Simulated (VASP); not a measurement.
# KAuF3 (Pm-3m) in VASP: a series of runs

The runs below take KAuF3 through single point, with PBEsol.

Everything below comes from runs of VASP 6.6.1. Logs are shortened: lines on timing, memory, paths and dates and some standing lists are left out, and cuts for length are marked.

### 1 The structure

The structure is cubic, space group Pm-3m (No. 221). The conventional cell has a = 4.521 Å, b = 4.521 Å, c = 4.521 Å, α = 90.00°, β = 90.00°, γ = 90.00°. Around K (site symmetry m-3m) lie 12 F at 3.20 Å. Au (site symmetry m-3m) has 6 F at 2.26 Å as nearest neighbours. Around F (site symmetry 4/mmm) lie 2 Au at 2.26 Å.

The cell comes from a database or a generator and needn't be the stable form of this composition.

### 2 Single point, PBEsol

The input, INCAR:

```
SYSTEM = KAuF3
ALGO     = Normal         ! electronic algorithm
EDIFF    = 1E-6           ! SCF threshold, eV
ENCUT    = 520            ! plane-wave cutoff, eV
GGA      = PS             ! functional
ISIF     = 2              ! what is computed and relaxed
ISMEAR   = -1             ! smearing method
LASPH    = .True.         ! aspherical terms in the spheres
LCHARG   = .False.        ! write CHGCAR
LREAL    = .False.        ! projectors in reciprocal space
LWAVE    = .False.        ! write WAVECAR
NBANDS   = 28             ! bands
NELM     = 100            ! most SCF steps
PREC     = Accurate       ! precision mode
SIGMA    = 0.1            ! smearing width, eV
```

The input, KPOINTS:

```
k-points
0
Gamma
  5 5 5
  0 0 0
```

The input, POSCAR:

```
KAuF3
1.0
    4.5214628378      0.0000000000      0.0000000000
    0.0000000000      4.5214628378      0.0000000000
    0.0000000000      0.0000000000      4.5214628378
K Au F
1 1 3
Direct
    0.5000000000      0.5000000000      0.5000000000
    0.0000000000      0.0000000000      0.0000000000
    0.5000000000      0.0000000000      0.0000000000
    0.0000000000      0.0000000000      0.5000000000
    0.0000000000      0.5000000000      0.0000000000
```

Potentials or basis: VASP PAW PBE potentials, release 64 (K_sv, Au, F).

The run is started by

```sh
> cat potpaw_PBE.64/K_sv/POTCAR potpaw_PBE.64/Au/POTCAR potpaw_PBE.64/F/POTCAR > POTCAR
> mpirun -np 1 vasp_std > vasp.out
```

OUTCAR:

```text
SYSTEM = KAuF3
   EDIFF = 1E-6
   ENCUT = 520
   GGA = PS
   ISIF = 2
   ISMEAR = -1
   LASPH = .True.
   LREAL = .False.
   NELM = 100
   PREC = Accurate

 ion  position               nearest neighbor table
   1  0.500  0.500  0.500-
   2  0.000  0.000  0.000-   3 2.26   4 2.26   5 2.26   4 2.26   5 2.26   3 2.26
   3  0.500  0.000  0.000-   2 2.26   2 2.26
   4  0.000  0.000  0.500-   2 2.26   2 2.26
   5  0.000  0.500  0.000-   2 2.26   2 2.26

  LATTYP: Found a simple cubic cell.
 ALAT       =     4.5214628378

  Lattice vectors:

 A1 = (   4.5214628378,   0.0000000000,   0.0000000000)
 A2 = (   0.0000000000,   4.5214628378,   0.0000000000)
 A3 = (   0.0000000000,   0.0000000000,   4.5214628378)

Analysis of symmetry for initial positions (statically):
=====================================================================
 Subroutine PRICEL returns:
 Original cell was already a primitive cell.

 Routine SETGRP: Setting up the symmetry group for a
 simple cubic supercell.

 Subroutine GETGRP returns: Found 48 space group operations
 (whereof 48 operations were pure point group operations)
 out of a pool of 48 trial point group operations.

The static configuration has the point symmetry O_h .

Analysis of symmetry for dynamics (positions and initial velocities):
=====================================================================
 Subroutine PRICEL returns:
 Original cell was already a primitive cell.

 Routine SETGRP: Setting up the symmetry group for a
 simple cubic supercell.

 Subroutine GETGRP returns: Found 48 space group operations
 (whereof 48 operations were pure point group operations)
 out of a pool of 48 trial point group operations.

The dynamic configuration has the point symmetry O_h .

 Subroutine INISYM returns: Found 48 space group operations
 (whereof 48 operations are pure point group operations),
 and found     1 'primitive' translations

----------------------------------------------------------------------------------------

                                     Primitive cell

  volume of cell :      92.4351

  direct lattice vectors                    reciprocal lattice vectors
     4.521462838  0.000000000  0.000000000     0.221167360  0.000000000  0.000000000
     0.000000000  4.521462838  0.000000000     0.000000000  0.221167360  0.000000000
     0.000000000  0.000000000  4.521462838     0.000000000  0.000000000  0.221167360

  length of vectors
     4.521462838  4.521462838  4.521462838     0.221167360  0.221167360  0.221167360

  position of ions in fractional coordinates (direct lattice)
     0.500000000  0.500000000  0.500000000
     0.000000000  0.000000000  0.000000000
     0.500000000  0.000000000  0.000000000
     0.000000000  0.000000000  0.500000000
     0.000000000  0.500000000  0.000000000

  ion indices of the primitive-cell ions
   primitive index   ion index
                 1           1
                 2           2
                 3           3
                 4           4
                 5           5

----------------------------------------------------------------------------------------

 KPOINTS: k-points

Automatic generation of k-mesh.
 Grid dimensions read from file:
 generate k-points for:    5    5    5

 Generating k-lattice:

  Cartesian coordinates                     Fractional coordinates (reciprocal lattice)
     0.044233472  0.000000000  0.000000000     0.200000000  0.000000000  0.000000000
     0.000000000  0.044233472  0.000000000     0.000000000  0.200000000  0.000000000
     0.000000000  0.000000000  0.044233472     0.000000000  0.000000000  0.200000000

  Length of vectors
     0.044233472  0.044233472  0.044233472

  Shift w.r.t. Gamma in fractional coordinates (k-lattice)
     0.000000000  0.000000000  0.000000000

 Subroutine IBZKPT returns following result:
 ===========================================

 Found     10 irreducible k-points:

 Following reciprocal coordinates:
            Coordinates               Weight
  0.000000  0.000000  0.000000      1.000000
  0.200000  0.000000  0.000000      6.000000
  0.400000  0.000000  0.000000      6.000000
  0.200000  0.200000  0.000000     12.000000
  0.400000  0.200000  0.000000     24.000000
  0.400000  0.400000  0.000000     12.000000
  0.200000  0.200000  0.200000      8.000000
  0.400000  0.200000  0.200000     24.000000
  0.400000  0.400000  0.200000     24.000000
  0.400000  0.400000  0.400000      8.000000
   k-points           NKPTS =     10   k-points in BZ     NKDIM =     10   number of bands    NBANDS=     28
   number of dos      NEDOS =    301   number of ions     NIONS =      5
   total plane-waves  NPLWV =  46656
   dimension x,y,z NGX =    36 NGY =   36 NGZ =   36
   dimension x,y,z NGXF=    72 NGYF=   72 NGZF=   72
   ions per type =               1   1   3
   NGX,Y,Z   is equivalent  to a cutoff of  13.24, 13.24, 13.24 a.u.
   NGXF,Y,Z  is equivalent  to a cutoff of  26.47, 26.47, 26.47 a.u.
 SYSTEM =  KAuF3
   PREC   = accura    normal or accurate (medium, high low for compatibility)
   ISTART =      0    job   : 0-new  1-cont  2-samecut
   ICHARG =      2    charge: 1-file 2-atom 10-const
   ISPIN  =      1    spin polarized calculation?
   LNONCOLLINEAR =      F non collinear calculations
   LSORBIT =      F    spin-orbit coupling
   LASPH  =      T    aspherical Exc in radial PAW
   ENCUT  =  520.0 eV  38.22 Ry    6.18 a.u.   8.41  8.41  8.41*2*pi/ulx,y,z
   NELM   =    100;   NELMIN=  2; NELMDL= -5     # of ELM steps
   EDIFF  = 0.1E-05   stopping-criterion for ELM
   LREAL  =      F    real-space projection
   EDIFFG = 0.1E-04   stopping-criterion for IOM
   NSW    =      0    number of steps for IOM
   IBRION =     -1    ionic relax: 0-MD 1-quasi-New 2-CG
   NFREE  =      0    steps in history (QN), initial steepest desc. (CG)
   ISIF   =      2    stress and relaxation
   ISYM   =      2    0-nonsym 1-usesym 2-fastsym
   POTIM  = 0.5000    time-step for ionic-motion
   TEBEG  =    0.0;   TEEND  =   0.0 temperature during run
   PSTRESS=    0.0 pullay stress
   NELECT =      41.0000    total number of electrons
   NUPDOWN=      -1.0000    fix difference up-down
   EMIN   =  10.00;   EMAX   =-10.00  energy-range for DOS
   EFERMI =   0.00;   METHOD = LEGACY
   ISMEAR =    -1;   SIGMA  =   0.10  broadening in eV -4-tet -1-fermi 0-gaus
   EFERMI_NEDOS =   21; number of points for ismear=-14 and -15
   IALGO  =     38    algorithm
   IMIX   =      4    mixing-type and parameters
     AMIX     =   0.40;   BMIX     =  1.00
     AMIX_MAG =   1.60;   BMIX_MAG =  1.00
  volume/ion in A,a.u.               =      18.49       124.76
  Fermi-wavevector in a.u.,A,eV,Ry     =   1.248506  2.359333 21.208301  1.558766
  Thomas-Fermi vector in A             =   2.382589
   LORBIT       =      0    0 simple, 1 ext, 2 COOP (PROOUT), +10 PAW based schemes
   GGA     = PS    functional components
   LHFCALC =     F    Hartree Fock is set to
   AEXX    =    0.0000 exact exchange contribution
   IVDW    =     0    specifies the selected vdW correction
   LEPSILON=     F    determine dielectric tensor
   LRPA    =     F    only Hartree local field effects (RPA)
 non-spin polarized calculation
  energy-cutoff  :      520.00
  volume of cell :       92.44
 maximum number of plane-waves:      2517
 NGX is ok and might be reduce to    36
   NGX = 17   NGY = 17   NGZ = 17

 number of electron      41.0000036 magnetization

 Free energy of the ion-electron system (eV)
  ---------------------------------------------------
  ext. energy  EPLUGINS =         0.00000000
  ---------------------------------------------------
  free energy    TOTEN  =       -18.81161404 eV

  energy without entropy =      -18.77383152  energy(sigma->0) =      -18.79272278

 E-fermi :   0.3352     XC(G=0):  -8.8642

 val. band max:        0.2759801333   @ k =   0.4000   0.2000   0.2000
 cond. band min:       1.0012576669   @ k =   0.4000   0.4000   0.4000
 fundamental gap:      0.7252775336
 Fermi energy:         0.3351703666

 k-point     1 :       0.0000    0.0000    0.0000
  band No.  band energies     occupation
      1     -28.5140      2.00000
      2     -21.8492      2.00000
      3     -21.6059      2.00000
      4     -21.6059      2.00000
      5     -12.0297      2.00000
      6     -12.0297      2.00000
[... 20 lines left out ...]
     27       9.4223      0.00000
     28       9.4223      0.00000

 k-point     2 :       0.2000    0.0000    0.0000
  band No.  band energies     occupation
      1     -28.5129      2.00000
      2     -21.8231      2.00000
      3     -21.6055      2.00000
      4     -21.6049      2.00000
      5     -12.0362      2.00000
      6     -12.0265      2.00000
[... 20 lines left out ...]
     27       9.1392      0.00000
     28       9.4228      0.00000

 k-point     3 :       0.4000    0.0000    0.0000
  band No.  band energies     occupation
      1     -28.5110      2.00000
      2     -21.7814      2.00000
      3     -21.6041      2.00000
      4     -21.6035      2.00000
      5     -12.0467      2.00000
      6     -12.0214      2.00000
[... 20 lines left out ...]
     27       8.9001      0.00000
     28       9.4234      0.00000

 k-point     4 :       0.2000    0.2000    0.0000
  band No.  band energies     occupation
      1     -28.5118      2.00000
      2     -21.7960      2.00000
      3     -21.6055      2.00000
      4     -21.6044      2.00000
      5     -12.0404      2.00000
      6     -12.0310      2.00000
[... 144 lines left out ...]
     27       9.2451      0.00000
     28       9.4380      0.00000

 k-point     9 :       0.4000    0.4000    0.2000
  band No.  band energies     occupation
      1     -28.5077      2.00000
      2     -21.6749      2.00000
      3     -21.6039      2.00000
      4     -21.6030      2.00000
      5     -12.0627      2.00000
      6     -12.0598      2.00000
[... 20 lines left out ...]
     27       9.3761      0.00000
     28       9.4347      0.00000

 k-point    10 :       0.4000    0.4000    0.4000
  band No.  band energies     occupation
      1     -28.5064      2.00000
      2     -21.6267      2.00000
      3     -21.6019      2.00000
      4     -21.6019      2.00000
      5     -12.0707      2.00000
      6     -12.0707      2.00000
[... 20 lines left out ...]
     27       9.4827      0.00000
     28       9.4827      0.00000

------------------------ aborting loop because EDIFF is reached ----------------------------------------

  FORCE on cell =-STRESS in cart. coord.  units (eV):
  Direction    XX          YY          ZZ          XY          YZ          ZX
  --------------------------------------------------------------------------------------
  -------------------------------------------------------------------------------------
  Total       -2.7720986     -2.7720986     -2.7720986      0.0000000      0.0000000     -0.0000000
  in kB      -48.0487796    -48.0487796    -48.0487796      0.0000000      0.0000000     -0.0000000
  external PRESSURE =     -48.0487796 kB  Pullay stress =       0.0000000 kB

 VOLUME and BASIS-vectors are now :
 -----------------------------------------------------------------------------
  energy-cutoff  :      520.00
  volume of cell :       92.44
      direct lattice vectors                 reciprocal lattice vectors
     4.521462838  0.000000000  0.000000000     0.221167360  0.000000000  0.000000000
     0.000000000  4.521462838  0.000000000     0.000000000  0.221167360  0.000000000
     0.000000000  0.000000000  4.521462838     0.000000000  0.000000000  0.221167360

 POSITION                                       TOTAL-FORCE (eV/Angst)
 -----------------------------------------------------------------------------------
      2.26073      2.26073      2.26073         0.000000      0.000000      0.000000
      0.00000      0.00000      0.00000         0.000000      0.000000      0.000000
      2.26073      0.00000      0.00000         0.000000      0.000000      0.000000
      0.00000      0.00000      2.26073         0.000000      0.000000      0.000000
      0.00000      2.26073      0.00000         0.000000      0.000000      0.000000
 -----------------------------------------------------------------------------------
    total drift:                                0.000000      0.000000     -0.000000

  FREE ENERGIE OF THE ION-ELECTRON SYSTEM (eV)
  ---------------------------------------------------
  free  energy   TOTEN  =       -18.8116140435 eV

  energy  without entropy=      -18.7738315240  energy(sigma->0) =      -18.79272278
```

Run time: 10 s. Hardware: 1 thread of Intel Xeon 6975P-C (Granite Rapids), shared host; peak memory 0.21 GiB.

Results:

```yaml
Free_energy: -18.8116 eV
Pressure: -4.8 GPa
Band_gap_on_the_k_mesh: none (metal or under the smearing width)
```

Caveat: the PAW data sets were made with another functional, which shifts forces and pressure a little; an odd number of electrons without spin polarisation forces a metal; a magnetic or distorted state may lie lower. Spin-orbit coupling is left out, which matters for the levels of Au.

### 3 Single point, PBEsol

This run uses another cell than the first one, of 18.94 Å³/atom, 1.024 times its volume.

The input, INCAR:

```
PREC = Accurate
ENCUT = 520
EDIFF = 1E-7
ISMEAR = -1
SIGMA = 0.1
LREAL = F
LASPH = T
NELM = 80
ALGO = Normal
ISIF = 2
LWAVE = F
LCHARG = T
GGA = PS
LELF = T
LVHAR = T
NBANDS = 28
```

The input, KPOINTS:

```
regular mesh
0
Gamma
  5 5 5
```

Changes to POSCAR since step 2:

```diff
@@ -2,5 +2,5 @@
 1.0
-    4.5214628378      0.0000000000      0.0000000000
-    0.0000000000      4.5214628378      0.0000000000
-    0.0000000000      0.0000000000      4.5214628378
+    4.5579278225      0.0000000000      0.0000000000
+    0.0000000000      4.5579278225      0.0000000000
+    0.0000000000      0.0000000000      4.5579278225
 K Au F
```

Potentials or basis: VASP PAW PBE potentials, release 64 (K_sv, Au, F).

The run is started by

```sh
> cat potpaw_PBE.64/K_sv/POTCAR potpaw_PBE.64/Au/POTCAR potpaw_PBE.64/F/POTCAR > POTCAR
> mpirun -np 1 vasp_std > vasp.out
```

It took 13 s on 1 thread of Intel Xeon 6975P-C (Granite Rapids), shared host; peak memory 0.2 GiB.

It converged, with:

```yaml
Free_energy: -18.7409 eV
Pressure: -5.8 GPa
Band_gap_on_the_k_mesh: none (metal or under the smearing width)
```

Levels at points of the mesh, in eV from the Fermi level:
```
           k point  band 17  band 18  band 19  band 20  band 21  band 22  band 23  band 24  band 25  band 26
(0.00, 0.00, 0.00)    -2.53    -2.53    -2.53    -2.03    -2.03     0.86     6.56     7.13     7.13     9.16
```

Caveat: the PAW data sets were made with another functional, which shifts forces and pressure a little; an odd number of electrons without spin polarisation forces a metal; a magnetic or distorted state may lie lower.

### 4 Single point, PBEsol

This run uses another cell than the first one, of 19.39 Å³/atom, 1.049 times its volume.

The input, INCAR:

```
PREC = Accurate
ENCUT = 520
EDIFF = 1E-6
ISMEAR = -1
SIGMA = 0.1
LREAL = False
LASPH = True
NELM = 100
ALGO = Normal
ISIF = 2
LWAVE = False
LCHARG = True
GGA = PS
LELF = True
LVHAR = True
NBANDS = 28
```

KPOINTS is that of step 3.

Changes to POSCAR since step 3:

```diff
@@ -2,5 +2,5 @@
 1.0
-    4.5579278225      0.0000000000      0.0000000000
-    0.0000000000      4.5579278225      0.0000000000
-    0.0000000000      0.0000000000      4.5579278225
+    4.5938184957      0.0000000000      0.0000000000
+    0.0000000000      4.5938184957      0.0000000000
+    0.0000000000      0.0000000000      4.5938184957
 K Au F
```

The run is started by

```sh
> cat potpaw_PBE.64/K_sv/POTCAR potpaw_PBE.64/Au/POTCAR potpaw_PBE.64/F/POTCAR > POTCAR
> mpirun -np 1 vasp_std > vasp.out
```

Wall time 11 s (1 thread of Intel Xeon 6975P-C (Granite Rapids), shared host); peak memory 0.21 GiB.

The run converged. Its results:

* Free energy: -18.6571 eV
* Pressure: -6.6 GPa
* Band gap on the k mesh: none (metal or under the smearing width)

Levels at points of the mesh, in eV from the Fermi level:
```csv
k point,band 19,band 20,band 21,band 22,band 23,band 24
"(0.00, 0.00, 0.00)",-2.44,-1.99,-1.99,0.88,6.55,7.24
```

Caveat: the PAW data sets were made with another functional, which shifts forces and pressure a little; an odd number of electrons without spin polarisation forces a metal; a magnetic or distorted state may lie lower. The run has no spin-orbit coupling, so splittings on Au are missing.

(Part 1 of 2 ends here.)
